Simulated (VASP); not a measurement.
# Zr7NbO16 (a cell with a defect) in VASP: electric field gradients with PBE

Aim: the electric field gradients of Zr7NbO16 (a cell with a defect) with PBE.

All numbers are computed with VASP 6.6.1; they aren't measurements. Logs are shortened: lines on timing, memory, paths and dates and some standing lists are left out, and cuts for length are marked.

### Step 1. The cell of the first run

The cell holds a defect, 24 atoms: a = 7.170 Å, b = 7.170 Å, c = 7.170 Å, α = 60.00°, β = 60.00°, γ = 60.00°.

### Step 2. Electric field gradients, PBE, collinear spin

The input, INCAR:

```
  PREC = Accurate
  ENCUT = 520
  EDIFF = 1E-8
  ISMEAR = -1
  SIGMA = 0.01
  LREAL = False
  LASPH = True
  NELM = 200
  ALGO = Normal
  ISIF = 2
  LWAVE = False
  LCHARG = False
  ISPIN = 2
  MAGMOM = 1 0 0 0 0 0 0 0 0 0 0 0 0 0 0 0 0 0 0 0 0 0 0 0
  LORBIT = 11
  LMAXMIX = 4
  GGA = PE
  LEFG = True
  NBANDS = 118
  GGA_COMPAT = False
```

The input, KPOINTS:

```
regular mesh
0
Gamma
  3 3 3
```

The input, POSCAR:

```
Zr7NbO16
1.0
    0.0000000000      5.0700000000      5.0700000000
    5.0700000000      0.0000000000      5.0700000000
    5.0700000000      5.0700000000      0.0000000000
Nb Zr O
1 7 16
Direct
    0.0000000000      0.0000000000      0.0000000000
    0.0000000000      0.0000000000      0.5000000000
    0.0000000000      0.5000000000      0.0000000000
    0.0000000000      0.5000000000      0.5000000000
    0.5000000000      0.0000000000      0.0000000000
    0.5000000000      0.0000000000      0.5000000000
    0.5000000000      0.5000000000      0.0000000000
    0.5000000000      0.5000000000      0.5000000000
    0.1250000000      0.1250000000      0.1250000000
    0.1250000000      0.1250000000      0.6250000000
    0.1250000000      0.6250000000      0.1250000000
    0.1250000000      0.6250000000      0.6250000000
    0.6250000000      0.1250000000      0.1250000000
    0.6250000000      0.1250000000      0.6250000000
    0.6250000000      0.6250000000      0.1250000000
    0.6250000000      0.6250000000      0.6250000000
    0.3750000000      0.3750000000      0.3750000000
    0.3750000000      0.3750000000      0.8750000000
    0.3750000000      0.8750000000      0.3750000000
    0.3750000000      0.8750000000      0.8750000000
    0.8750000000      0.3750000000      0.3750000000
    0.8750000000      0.3750000000      0.8750000000
    0.8750000000      0.8750000000      0.3750000000
    0.8750000000      0.8750000000      0.8750000000
```

Potentials or basis: VASP PAW PBE potentials, release 64 (Nb_sv, Zr_sv, O).

Run with:

```sh
> cat potpaw_PBE.64/Nb_sv/POTCAR potpaw_PBE.64/Zr_sv/POTCAR potpaw_PBE.64/O/POTCAR > POTCAR
> mpirun -np 1 vasp_std > vasp.out
```

OUTCAR:

```text
PREC = Accurate
   ENCUT = 520
   EDIFF = 1E-8
   ISMEAR = -1
   LREAL = False
   LASPH = True
   NELM = 200
   ISIF = 2
   ISPIN = 2
   LORBIT = 11
   GGA = PE

 ion  position               nearest neighbor table
   1  0.000  0.000  0.000-   9 2.20  10 2.20  11 2.20  13 2.20  20 2.20  22 2.20  23 2.20  24 2.20

   2  0.000  0.000  0.500-   9 2.20  10 2.20  12 2.20  14 2.20  19 2.20  21 2.20  23 2.20  24 2.20
                             4 3.59   6 3.59   3 3.59   5 3.59   3 3.59   4 3.59   8 3.59   5 3.59
   3  0.000  0.500  0.000-   9 2.20  11 2.20  12 2.20  15 2.20  18 2.20  21 2.20  22 2.20  24 2.20
                             4 3.59   7 3.59   2 3.59   4 3.59   8 3.59   2 3.59   5 3.59   5 3.59
   4  0.000  0.500  0.500-  10 2.20  11 2.20  12 2.20  16 2.20  17 2.20  21 2.20  22 2.20  23 2.20
                             8 3.59   2 3.59   3 3.59   3 3.59   7 3.59   2 3.59   6 3.59   6 3.59
   5  0.500  0.000  0.000-   9 2.20  13 2.20  14 2.20  15 2.20  18 2.20  19 2.20  20 2.20  24 2.20
                             6 3.59   7 3.59   2 3.59   6 3.59   8 3.59   3 3.59   7 3.59   8 3.59
   6  0.500  0.000  0.500-  10 2.20  13 2.20  14 2.20  16 2.20  17 2.20  19 2.20  20 2.20  23 2.20
                             8 3.59   2 3.59   5 3.59   5 3.59   7 3.59   4 3.59   7 3.59   8 3.59
   7  0.500  0.500  0.000-  11 2.20  13 2.20  15 2.20  16 2.20  17 2.20  18 2.20  20 2.20  22 2.20
                             8 3.59   3 3.59   5 3.59   4 3.59   6 3.59   8 3.59   5 3.59   6 3.59
   8  0.500  0.500  0.500-  12 2.20  14 2.20  15 2.20  16 2.20  17 2.20  18 2.20  19 2.20  21 2.20
                             7 3.59   4 3.59   6 3.59   3 3.59   5 3.59   7 3.59   2 3.59   5 3.59
   9  0.125  0.125  0.125-   1 2.20   2 2.20   3 2.20   5 2.20
  10  0.125  0.125  0.625-   1 2.20   2 2.20   4 2.20   6 2.20
  11  0.125  0.625  0.125-   1 2.20   3 2.20   4 2.20   7 2.20
  12  0.125  0.625  0.625-   2 2.20   3 2.20   4 2.20   8 2.20
  13  0.625  0.125  0.125-   1 2.20   5 2.20   6 2.20   7 2.20
  14  0.625  0.125  0.625-   2 2.20   5 2.20   6 2.20   8 2.20
[... 8 lines left out ...]
  23  0.875  0.875  0.375-   1 2.20   2 2.20   4 2.20   6 2.20
  24  0.875  0.875  0.875-   1 2.20   2 2.20   3 2.20   5 2.20

  LATTYP: Found a face centered cubic cell.
 ALAT       =    10.1400000000

  Lattice vectors:

 A1 = (   0.0000000000,   5.0700000000,   5.0700000000)
 A2 = (   5.0700000000,   0.0000000000,   5.0700000000)
 A3 = (   5.0700000000,   5.0700000000,   0.0000000000)

Analysis of symmetry for initial positions (statically):
=====================================================================
 Subroutine PRICEL returns:
 Original cell was already a primitive cell.

 Routine SETGRP: Setting up the symmetry group for a
 face centered cubic supercell.

 Subroutine GETGRP returns: Found 48 space group operations
 (whereof 48 operations were pure point group operations)
 out of a pool of 48 trial point group operations.

The static configuration has the point symmetry O_h .

Analysis of symmetry for dynamics (positions and initial velocities):
=====================================================================
 Subroutine PRICEL returns:
 Original cell was already a primitive cell.

 Routine SETGRP: Setting up the symmetry group for a
 face centered cubic supercell.

 Subroutine GETGRP returns: Found 48 space group operations
 (whereof 48 operations were pure point group operations)
 out of a pool of 48 trial point group operations.

The dynamic configuration has the point symmetry O_h .

Analysis of structural, dynamic, and magnetic symmetry:
=====================================================================
 Subroutine PRICEL returns:
 Original cell was already a primitive cell.

 Routine SETGRP: Setting up the symmetry group for a
 face centered cubic supercell.

 Subroutine GETGRP returns: Found 48 space group operations
 (whereof 48 operations were pure point group operations)
 out of a pool of 48 trial point group operations.

The overall configuration has the point symmetry O_h .

 Subroutine INISYM returns: Found 48 space group operations
 (whereof 48 operations are pure point group operations),
 and found     1 'primitive' translations

----------------------------------------------------------------------------------------

                                     Primitive cell

  volume of cell :     260.6477

  direct lattice vectors                    reciprocal lattice vectors
     0.000000000  5.070000000  5.070000000    -0.098619329  0.098619329  0.098619329
     5.070000000  0.000000000  5.070000000     0.098619329 -0.098619329  0.098619329
     5.070000000  5.070000000  0.000000000     0.098619329  0.098619329 -0.098619329

  length of vectors
     7.170062761  7.170062761  7.170062761     0.170813689  0.170813689  0.170813689

  position of ions in fractional coordinates (direct lattice)
     0.000000000  0.000000000  0.000000000
     0.000000000  0.000000000  0.500000000
[... 139 lines left out ...]

 Free energy of the ion-electron system (eV)
  ---------------------------------------------------
  ext. energy  EPLUGINS =         0.00000000
  ---------------------------------------------------
  free energy    TOTEN  =      -226.81214878 eV

  energy without entropy =     -226.80788994  energy(sigma->0) =     -226.81001936

 E-fermi :   9.8276     XC(G=0): -11.8621

 val. band max:        9.8003914627   @ k =   0.3333   0.0000   0.0000
 cond. band min:       9.8346124281   @ k =  -0.3333   0.3333   0.0000
 fundamental gap:      0.0342209654
 Fermi energy:         9.8275532155

 spin component 1

 k-point     1 :       0.0000    0.0000    0.0000
  band No.  band energies     occupation
      1     -47.3638      1.00000
      2     -40.7009      1.00000
      3     -40.6600      1.00000
      4     -40.6496      1.00000
      5     -40.6496      1.00000
      6     -40.6496      1.00000
[... 433 lines left out ...]
    107      11.6966      0.00000
    108      11.7796      0.00000
 Fermi energy:         9.8275532155

 spin component 2

 k-point     1 :       0.0000    0.0000    0.0000
  band No.  band energies     occupation
      1     -46.7897      1.00000
      2     -40.6976      1.00000
      3     -40.6570      1.00000
      4     -40.6444      1.00000
      5     -40.6444      1.00000
      6     -40.6444      1.00000
[... 433 lines left out ...]
    107      11.7090      0.00000
    108      11.8009      0.00000
 [bands above 108 left out]

------------------------ aborting loop because EDIFF is reached ----------------------------------------

  FORCE on cell =-STRESS in cart. coord.  units (eV):
  Direction    XX          YY          ZZ          XY          YZ          ZX
  --------------------------------------------------------------------------------------
  -------------------------------------------------------------------------------------
  Total        8.5964292      8.5964292      8.5964292     -0.0000000     -0.0000000      0.0000000
  in kB       52.8414591     52.8414591     52.8414591     -0.0000000     -0.0000000      0.0000000
  external PRESSURE =      52.8414591 kB  Pullay stress =       0.0000000 kB

 VOLUME and BASIS-vectors are now :
 -----------------------------------------------------------------------------
  energy-cutoff  :      520.00
  volume of cell :      260.65
      direct lattice vectors                 reciprocal lattice vectors
     0.000000000  5.070000000  5.070000000    -0.098619329  0.098619329  0.098619329
     5.070000000  0.000000000  5.070000000     0.098619329 -0.098619329  0.098619329
     5.070000000  5.070000000  0.000000000     0.098619329  0.098619329 -0.098619329

 POSITION                                       TOTAL-FORCE (eV/Angst)
 -----------------------------------------------------------------------------------
      0.00000      0.00000      0.00000         0.000000      0.000000     -0.000000
      2.53500      2.53500      0.00000         0.000000      0.000000     -0.000000
      2.53500      0.00000      2.53500         0.000000      0.000000     -0.000000
      5.07000      2.53500      2.53500         0.000000      0.000000     -0.000000
      0.00000      2.53500      2.53500         0.000000     -0.000000     -0.000000
      2.53500      5.07000      2.53500         0.000000      0.000000     -0.000000
[... 16 lines left out ...]
      6.33750      6.33750      8.87250        -0.258644     -0.258644      0.258644
      8.87250      8.87250      8.87250         0.258644      0.258644      0.258644
 -----------------------------------------------------------------------------------
    total drift:                                0.000000      0.000000     -0.000000

  FREE ENERGIE OF THE ION-ELECTRON SYSTEM (eV)
  ---------------------------------------------------
  free  energy   TOTEN  =      -226.8121487844 eV

  energy  without entropy=     -226.8078899379  energy(sigma->0) =     -226.81001936

 Electric field gradients (V/A^2)
---------------------------------------------------------------------
 ion       V_xx      V_yy      V_zz      V_xy      V_xz      V_yz
---------------------------------------------------------------------
   1       0.000     0.000     0.000    -0.000    -0.000    -0.000
   2      -1.583    -1.583     3.165    -0.269    -0.000    -0.000
   3      -1.583     3.165    -1.583    -0.000    -0.269    -0.000
   4       3.165    -1.583    -1.583    -0.000    -0.000     0.269
   5       3.165    -1.583    -1.583    -0.000    -0.000    -0.269
   6      -1.583     3.165    -1.583    -0.000     0.269    -0.000
[... 16 lines left out ...]
  23      -0.000    -0.000     0.000     8.050    -8.045    -8.045
  24      -0.000    -0.000     0.000     8.050     8.050     8.050
---------------------------------------------------------------------

 Electric field gradients after diagonalization (V/A^2)
 (convention: |V_zz| > |V_xx| > |V_yy|)
----------------------------------------------------------------------
 ion       V_xx      V_yy      V_zz     asymmetry (V_yy - V_xx)/ V_zz
----------------------------------------------------------------------
   1       0.000     0.000    -0.000       0.000
   2      -1.851    -1.314     3.165       0.170
   3      -1.851    -1.314     3.165       0.170
   4      -1.851    -1.314     3.165       0.170
   5      -1.851    -1.314     3.165       0.170
   6      -1.851    -1.314     3.165       0.170
[... 16 lines left out ...]
  23      -8.050    -8.043    16.093       0.000
  24      -8.050    -8.050    16.100       0.000
----------------------------------------------------------------------

           NMR quadrupolar parameters

 Cq : quadrupolar parameter    Cq=e*Q*V_zz/h
 eta: asymmetry parameters     (V_yy - V_xx)/ V_zz
 Q  : nuclear electric quadrupole moment in mb (millibarn)
----------------------------------------------------------------------
 ion       Cq(MHz)       eta       Q (mb)
----------------------------------------------------------------------
   1      -0.000       0.000       1.000
   2       0.008       0.170       1.000
   3       0.008       0.170       1.000
   4       0.008       0.170       1.000
   5       0.008       0.170       1.000
   6       0.008       0.170       1.000
[... 16 lines left out ...]
  23       0.039       0.000       1.000
  24       0.039       0.000       1.000
----------------------------------------------------------------------

 total charge

# of ion       s       p       d       tot
------------------------------------------
    1        2.142   6.043   2.077  10.263
    2        2.172   6.055   1.322   9.549
    3        2.172   6.055   1.322   9.549
    4        2.172   6.055   1.322   9.549
    5        2.172   6.055   1.322   9.549
    6        2.172   6.055   1.322   9.549
[... 16 lines left out ...]
   23        1.564   3.532   0.000   5.097
   24        1.564   3.532   0.000   5.097
--------------------------------------------------
tot         42.377 105.049  11.330 158.756

 magnetization (x)

# of ion       s       p       d       tot
------------------------------------------
    1        0.006   0.006   0.769   0.781
    2        0.001   0.000   0.007   0.008
    3        0.001   0.000   0.007   0.008
    4        0.001   0.000   0.007   0.008
    5        0.001   0.000   0.007   0.008
    6        0.001   0.000   0.007   0.008
[... 16 lines left out ...]
   23       -0.000   0.000   0.000   0.000
   24       -0.000   0.000   0.000   0.000
--------------------------------------------------
tot          0.011   0.004   0.812   0.828
```

Run time: 12 min. Hardware: 1 thread of AMD EPYC 7R43 (Zen 3), shared host; peak memory 0.57 GiB.

Results:

```yaml
Free_energy: -226.8121 eV
Pressure: 5.3 GPa
Largest_force: 0.448 eV/Å
Band_gap_on_the_k_mesh: zero (filled and empty bands overlap)
Net_moment: 1.00 μB per cell
Site_moments: Nb +0.78; Zr +0.01, +0.00 (each value once); O +0.00, -0.00 (each value once) μB
Largest_electric_field_gradient_by_atom: Nb +0.0; Zr +3.2, +0.0 (each value once); O +16.1, +1.5 (each value once) V/Å²
Valence_electrons_inside_the_program's_atomic_spheres: Nb 10.26; Zr 9.55; O 5.10, 5.11 (each value once)
```

Forces on the atoms (eV/Å):
```
Nb   0.000  0.000  0.000
Zr   0.000  0.000  0.000
Zr   0.000  0.000  0.000
Zr   0.000  0.000  0.000
Zr   0.000  0.000  0.000
Zr   0.000  0.000  0.000
Zr   0.000  0.000  0.000
Zr   0.000  0.000  0.000
O   -0.259 -0.259 -0.259
O    0.259  0.259 -0.259
O    0.259 -0.259  0.259
O    0.035 -0.035 -0.035
O   -0.259  0.259  0.259
O   -0.035  0.035 -0.035
O   -0.035 -0.035  0.035
O    0.035  0.035  0.035
O   -0.035 -0.035 -0.035
O    0.035  0.035 -0.035
O    0.035 -0.035  0.035
O    0.259 -0.259 -0.259
O   -0.035  0.035  0.035
O   -0.259  0.259 -0.259
O   -0.259 -0.259  0.259
O    0.259  0.259  0.259
```

Levels at points of the mesh, in eV from the Fermi level:
Spin up:
```csv
k point,band 93,band 94,band 95,band 96,band 97,band 98,band 99,band 100,band 101,band 102
"(0.00, 0.00, 0.00)",-3.05,-2.51,-2.51,-2.50,-0.28,-0.28,1.03,1.03,1.26,1.37
```
Spin down:
| k point | band 92 | band 93 | band 94 | band 95 | band 96 | band 97 | band 98 | band 99 | band 100 | band 101 |
| --- | --- | --- | --- | --- | --- | --- | --- | --- | --- | --- |
| (0.00, 0.00, 0.00) | -3.05 | -3.05 | -2.51 | -2.50 | -2.50 | 0.64 | 0.64 | 1.14 | 1.14 | 1.28 |

Electric field gradients, principal values (V/Å²):
| atom | least | middle | greatest (by size) |
| --- | --- | --- | --- |
| 1 Nb | 0.000 | 0.000 | 0.000 |
| 2 Zr | -1.314 | -1.851 | 3.165 |
| 3 Zr | -1.314 | -1.851 | 3.165 |
| 4 Zr | -1.314 | -1.851 | 3.165 |
| 5 Zr | -1.314 | -1.851 | 3.165 |
| 6 Zr | -1.314 | -1.851 | 3.165 |
| 7 Zr | -1.314 | -1.851 | 3.165 |
| 8 Zr | 0.000 | 0.000 | 0.000 |
| 9 O | -8.050 | -8.050 | 16.100 |
| 10 O | -8.043 | -8.050 | 16.093 |
| 11 O | -8.043 | -8.050 | 16.093 |
| 12 O | -0.757 | -0.764 | 1.522 |
| 13 O | -8.043 | -8.050 | 16.093 |
| 14 O | -0.757 | -0.764 | 1.522 |
| 15 O | -0.757 | -0.764 | 1.522 |
| 16 O | -0.764 | -0.764 | 1.528 |
| 17 O | -0.764 | -0.764 | 1.528 |
| 18 O | -0.757 | -0.764 | 1.522 |
| 19 O | -0.757 | -0.764 | 1.522 |
| 20 O | -8.043 | -8.050 | 16.093 |
| 21 O | -0.757 | -0.764 | 1.522 |
| 22 O | -8.043 | -8.050 | 16.093 |
| 23 O | -8.043 | -8.050 | 16.093 |
| 24 O | -8.050 | -8.050 | 16.100 |

Caveat: without QUAD_EFG the Cq values of the log hold for a quadrupole moment of 1 mb, not for the nuclei.

The gap in the log of VASP goes by the Fermi energy; the results here count the filled bands.